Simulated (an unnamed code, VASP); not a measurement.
# Cross-check of Al2O3 between VASP and the unnamed code

Wanted: the spread between two codes on one cell, functional and k mesh. The cell is taken from a series of runs on this material, whose earlier steps may have relaxed, scaled, displaced or heated it; both programs get it as it stands.

Program: the unnamed code. Level of theory: plane waves, with VASP 6.6.1 beside it; PBEsol. Results are calculated unless marked as measured.

### Step 1. The structure

The structure is orthorhombic, space group Cmcm (No. 63). The conventional cell has a = 2.663 Å, b = 8.873 Å, c = 6.930 Å, α = 90.00°, β = 90.00°, γ = 90.00°. Al has 6 O at 1.87 to 1.97 Å nearest. Nearest to Al lie 6 O at 1.87 to 2.05 Å. Nearest to O lie 4 Al at 1.87 to 2.05 Å. O has 4 Al at 1.87 to 1.97 Å nearest. Farther neighbours and most contacts between anions are not listed.

### Step 2. The unnamed code: relaxation of cell and atoms, PBEsol

The unnamed code runs on its PAW soft_1 files.

The relaxed volume is the usual yardstick between codes: in a stiff, nearly cubic crystal its relative difference is about their pressure difference at one cell divided by the bulk modulus.

Input file input.yaml:

```yaml
crystal:
  lattice:
    - [1.3315660973, -4.4362975564, 0.0]
    - [1.3315660973, 4.4362975564, 0.0]
    - [0.0, 0.0, 6.929739055]
  atoms:
    - { symbol: Al, position: [0.0, 0.0, 0.5] }
    - { symbol: Al, position: [0.2473808146, 0.7526191854, 0.75] }
    - { symbol: Al, position: [0.7526191854, 0.2473808146, 0.25] }
    - { symbol: Al, position: [0.0, 0.0, 0.0] }
    - { symbol: O, position: [0.6357930181, 0.3642069819, 0.9233885777] }
    - { symbol: O, position: [0.8951956951, 0.1048043049, 0.75] }
    - { symbol: O, position: [0.3642069819, 0.6357930181, 0.0766114223] }
    - { symbol: O, position: [0.3642069819, 0.6357930181, 0.4233885777] }
    - { symbol: O, position: [0.1048043049, 0.8951956951, 0.25] }
    - { symbol: O, position: [0.6357930181, 0.3642069819, 0.5766114223] }
kpoints:
  mp_grid: { grid: [8, 8, 4] }
hamiltonian:
  xc: pbesol
  pseudopotentials: { kind: paw, paw: { folder: soft_1 }, xc_functional: pbe }
scf:
  occupations: { method: fixed }
output:
  forces: true
  stress: true
  eigenvalues: true
basis:
  ecutwfc: 600.0
relax:
  adjacent_minimum: "off"
  f_tol: 0.001
  max_steps: 60
  cell: { stress_tol: 0.01 }
```

Started as:

```console
$ dft run input.yaml --threads 4 --pin off --max-ram 16384MiB --backend cpu --events-out ev --progress --plain --runs-dir out
```

Numbers of over 12 decimals in the logs are rounded to 6 here.

What it wrote:

```text
Engine: dft, aarch64-unknown-linux-gnu
Pseudopotentials: kind: paw
Pseudopotential: Al, paw, valence charge 3, recommended cutoff 420 eV (normal), soft_1/Al.paw
Pseudopotential: O, paw, valence charge 6, recommended cutoff 420 eV (normal), soft_1/O.paw
Functional definition: PBEsol
  exchange = pbesol_x
  correlation = pbesol_c
Crystal: 10 atoms, lattice volume = 81.871 Å³
Basis set: ecut = 600 eV, 2735 PW (Γ), exchange–correlation on 80×80×120 points (8 copies of the dense FFT grid, shifted against one another)
Bands: 34, of which v1, the nominal top of the filled ones, is band 24 counted from 1 (23 counted from 0)
Symmetry: 8 space group operations
Space group: Cmcm (ITA 63), of the structure as read, at distance tolerance 4.3e-5 Å
k-points: 63 of 256
Non-local potential: Al, projectors of the file, l = 0: 2, l = 1: 2, l = 2: 1
Non-local potential: O, projectors of the file, l = 0: 2, l = 1: 2, l = 2: 1
PAW form: soft (Blöchl's): semilocal exchange-correlation on the pseudo side does not see the compensation charge
PAW frozen core: Al, regenerated for the run's functional, and the local potential with it (the file was generated under x = pbe(κ = 0.804, μ = 0.219515), c = pbe(β = 0.066725))
PAW frozen core: O, regenerated for the run's functional, and the local potential with it (the file was generated under x = pbe(κ = 0.804, μ = 0.219515), c = pbe(β = 0.066725))
PAW one-centre angular grid: Al, 110 points (default); XC on 64 Gauss nodes
PAW one-centre angular grid: O, 110 points (default); XC on 64 Gauss nodes
Initial density: superposition of atomic densities (chi_scale 0.1, normalization cell, long waves kept (reshape's long-wave potential 0.00 eV rms))
Initial wavefunctions: pseudopotential atomic-orbital guess
Functional: x = pbesol(κ = 0.804, μ = 0.123457), c = pbesol(β = 0.046)
SCF iter   1: F=—  HF=-5479.507932 eV  |F-HF|=—  |Δ(HF+E_count)|=         —  Δρ=1.18e-1  dr2=1.11e1  ethr=3.10e-3  ⟨swp⟩=5.0  Hψ=8045  notcnv=0  defer=465
preconditioner: auto → Resta (q_TF=auto, 2.496 Å⁻¹)  ε∞=3.5  [insulator: Δε(μ)=5.629 eV  Ē_g=17.906 eV  n_scr=18 (ndim 8)  ℏωp=28.4 eV  f_vac=0.000  ε∞_Penn≈3.5]
SCF iter   2: F=—  HF=-5476.524970 eV  |F-HF|=—  |Δ(HF+E_count)|=    2.98e0  Δρ=4.15e-2  dr2=7.72e-1  ethr=3.10e-3  ⟨swp⟩=3.0  Hψ=4686  notcnv=0  defer=433
SCF iter   3: F=—  HF=-5476.333213 eV  |F-HF|=—  |Δ(HF+E_count)|=   1.92e-1  Δρ=2.06e-2  dr2=2.10e-1  ethr=1.61e-3  ⟨swp⟩=2.0  Hψ=2065  notcnv=0  defer=499
SCF iter   4: F=—  HF=-5476.279170 eV  |F-HF|=—  |Δ(HF+E_count)|=   5.40e-2  Δρ=1.58e-3  dr2=1.04e-3  ethr=4.38e-4  ⟨swp⟩=3.1  Hψ=3043  notcnv=0  defer=504
SCF iter   5: F=—  HF=-5476.279203 eV  |F-HF|=—  |Δ(HF+E_count)|=   3.27e-5  Δρ=7.40e-4  dr2=3.08e-4  ethr=2.17e-6  ⟨swp⟩=2.0  Hψ=3421  notcnv=0  defer=504
SCF iter   6: F=—  HF=-5476.279130 eV  |F-HF|=—  |Δ(HF+E_count)|=   7.25e-5  Δρ=1.49e-4  dr2=1.19e-5  ethr=6.42e-7  ⟨swp⟩=2.0  Hψ=3124  notcnv=0  defer=488
SCF iter   7: F=—  HF=-5476.279147 eV  |F-HF|=—  |Δ(HF+E_count)|=   1.72e-5  Δρ=2.65e-5  dr2=3.60e-7  ethr=2.47e-8  ⟨swp⟩=2.1  Hψ=3424  notcnv=0  defer=286
SCF iter   8: F=-5476.279148 eV  HF=-5476.279148 eV  |F-HF|=2.30e-9  |Δ(HF+E_count)|=   1.34e-7  Δρ=4.21e-6  dr2=1.25e-8  ethr=2.08e-10  ⟨swp⟩=13.8  Hψ=13028  notcnv=0
SCF 1 converged in 8 iterations: F = -5476.279148 eV  dr2 = 1.25e-8
  greatest PAW one-centre occupation: 0.857 electrons in one spin orbital (limit 2), on the O atom at site 8 (counted from 0), in its partial waves of l = 0
relax step   1: F+E_penalty+E_count = -5476.27914751 eV  Δ(F+E_penalty+E_count) = +0.000e0 eV  max|allowed force component| = 1.981e-4 eV/Å  Δτ_max = 0.0000 Å  P = -0.001 GPa  Ω = 81.871 Å³  (8 SCF iters, dr2 threshold 1.00e-7 eV, accepted)
Initial density: handed on by an earlier stage of this run
Initial wavefunctions: pseudopotential atomic-orbital guess (no wavefunctions were taken with the density)
iter 1 solved again at ethr=5.51e-8 eV; its pass at ethr=3.10e-3 eV (dr2=2.64e-5 eV) is discarded
SCF iter   1: F=—  HF=-5476.279128 eV  |F-HF|=—  |Δ(HF+E_count)|=         —  Δρ=4.26e-6  dr2=1.23e-8  ethr=5.51e-8  ⟨swp⟩=3.0  Hψ=13931  notcnv=0  defer=502
preconditioner: auto → Resta (q_TF=auto, 2.496 Å⁻¹)  ε∞=3.8  [insulator: Δε(μ)=4.480 eV  Ē_g=16.983 eV  n_scr=18 (ndim 8)  ℏωp=28.4 eV  f_vac=0.000  ε∞_Penn≈3.8]
SCF iter   2: F=—  HF=-5476.279148 eV  |F-HF|=—  |Δ(HF+E_count)|=   1.98e-5  Δρ=2.59e-6  dr2=5.14e-9  ethr=2.56e-11  ⟨swp⟩=2.3  Hψ=3461  notcnv=0  defer=483
SCF iter   3: F=—  HF=-5476.279148 eV  |F-HF|=—  |Δ(HF+E_count)|=   1.44e-9  Δρ=8.18e-7  dr2=2.81e-10  ethr=1.07e-11  ⟨swp⟩=3.0  Hψ=3756  notcnv=0  defer=483
SCF iter   4: F=—  HF=-5476.279148 eV  |F-HF|=—  |Δ(HF+E_count)|=  2.00e-11  Δρ=2.52e-7  dr2=1.38e-11  ethr=1.00e-12  ⟨swp⟩=2.4  Hψ=3275  notcnv=0  defer=483
SCF iter   5: F=-5476.279148 eV  HF=-5476.279148 eV  |F-HF|=9.09e-13  |Δ(HF+E_count)|=  1.73e-11  Δρ=7.68e-8  dr2=2.09e-12  ethr=1.00e-12  ⟨swp⟩=14.7  Hψ=14269  notcnv=0
SCF 2 converged in 5 iterations: F = -5476.279148 eV  dr2 = 2.09e-12
relax step   2: F+E_penalty+E_count = -5476.27914751 eV  Δ(F+E_penalty+E_count) = -1.201e-9 eV  max|allowed force component| = 2.141e-4 eV/Å  Δτ_max = 0.0000 Å  P = -0.001 GPa  Ω = 81.871 Å³  stress off target by 2.76e-3 GPa  SCF on the basis re-selected at this cell (its energy is not comparable with the rows above)  (5 SCF iters)
basis re-selected at this cell: Δ(F+E_penalty+E_count) = -1.201e-9 eV, ΔP = +0.000 GPa vs the last step (what re-selecting the basis moved, of the pressure what is left beyond the Pulay correction that the steps carried, after the strain that the cell walked since its last selection, with what the two solves' SCF thresholds leave and, on support functions, any second-order correction that the steps lacked; it is no m [...]
SCF converged after 5 iterations
Free energy (F): -5476.279148 eV
Harris-Foulkes:  -5476.279148 eV  (|F-HF|=9.09e-13)
Internal energy: -5476.279148 eV  (E = F + TS)
E sigma→0 (E₀):  -5476.279148 eV
Fermi energy:    9.306403 eV
--- Per-component energies (eV) ---
  E_band       = 96.625388
  E_kinetic    = 1136.038645
  E_local      = -1847.499616  (includes V_loc(G=0)·N_el)
  E_nonlocal   = 352.587302
  E_hartree    = 704.971185
  E_xc         = -585.257696
  E_vxc        = -677.322013  (∫ρ·V_xc dr)
  E_paw        = -2771.364509  (= ΣΔE_a)
  E_vpaw       = -277.122475  (= ΣTr[D̂ρ^β])
  E_aug_tail   = 0.001181  (compensation charges beyond the density's cutoff)
  E_ewald      = -2466.043922
  E_core_change = 0.288284  (= ΣΔE_core)
  E_smearing   = -0.000000  (= −TS)
  E_closure    = -0.000000  (closes the sum)
  Σ components = -5476.279148   (vs F -5476.279148, Δ=0.00e0)
--- Forces (eV/Å), atoms counted from 1 ---
  atom   1  Al     0.00000000     0.00000000     0.00000000
  atom   2  Al     0.00000000     0.00021405     0.00000000
  atom   3  Al     0.00000000    -0.00021405     0.00000000
  atom   4  Al     0.00000000     0.00000000     0.00000000
  atom   5  O      0.00000000     0.00014503     0.00009064
  atom   6  O      0.00000000    -0.00006074     0.00000000
  atom   7  O      0.00000000    -0.00014503    -0.00009064
  atom   8  O      0.00000000    -0.00014503     0.00009064
  atom   9  O      0.00000000     0.00006074     0.00000000
  atom  10  O      0.00000000     0.00014503    -0.00009064
  max |Σ_I F_I| component: 1.08e-19 eV/Å
--- Stress (GPa, compression-positive) ---
        0.000755       0.000000       0.000000
        0.000000      -0.000138       0.000000
        0.000000       0.000000      -0.002762
  P = ⅓ Tr σ = -0.0007 GPa (-0.007 kbar)
--- Band table (eV; the first three rows and the last of 63) ---
  k-point 0: bands = [... 20 lower, 7.9153, 8.2463, 8.4899, 9.3064, 13.7864, 15.8722, 17.9938, 18.0693, ... 6 higher]
  k-point 1: bands = [... 20 lower, 7.8904, 7.9616, 8.4645, 8.8688, 14.2507, 15.7794, 17.7069, 18.6483, ... 6 higher]
  k-point 2: bands = [... 20 lower, 7.9862, 7.9862, 8.4375, 8.4375, 15.1513, 15.1513, 18.0565, 18.0565, ... 6 higher]
  k-point 62: bands = [... 20 lower, 8.0023, 8.0023, 8.1951, 8.1951, 16.1496, 16.1496, 17.0444, 17.0444, ... 6 higher]
--- Relaxed structure (1 steps of the walk, 1 accepted, 1 SCFs on fresh bases) ---
  F+E_penalty+E_count = -5476.27914751 eV   max|allowed force component| = 2.141e-4 eV/Å   (the final SCF, on the basis selected at the relaxed cell)
  cell:  # Å, volume = 81.8710 Å³
    - [1.3315660973, -4.4362975564, 0.0]
    - [1.3315660973, 4.4362975564, 0.0]
    - [0.0, 0.0, 6.929739055]
  atoms:
    - { symbol: Al, position: [0.0, 0.0, 0.5] }
    - { symbol: Al, position: [0.2473808146, 0.7526191854, 0.750000] }
    - { symbol: Al, position: [0.7526191854, 0.2473808146, 0.25] }
    - { symbol: Al, position: [0.0, 0.0, 0.0] }
    - { symbol: O, position: [0.6357930181, 0.3642069819, 0.923389] }
    - { symbol: O, position: [0.8951956951, 0.104804, 0.750000] }
    - { symbol: O, position: [0.3642069819, 0.6357930181, 0.0766114223] }
    - { symbol: O, position: [0.3642069819, 0.6357930181, 0.423389] }
    - { symbol: O, position: [0.104804, 0.8951956951, 0.25] }
    - { symbol: O, position: [0.6357930181, 0.3642069819, 0.576611] }
```

Wall time 8.9 s (4 threads of Arm Neoverse V1, shared host); peak memory 0.61 GiB.

(Continued in part 2 of 2.)

[Lines on the potential files, build, host, timing and source positions are cut from VASP's logs without a mark.]

[Logs are printed without paths, hosts, clocks, repeated set-up lines and the standing remarks that a program may print on its own settings, such as how far it seeks lower states.]

[Hosts, paths, dates, database ids (printed as entryN), source tags and the programs' standing remarks are cut or masked in the printed files.]

[VASP runs that did not converge can be left out without a line of their own.]
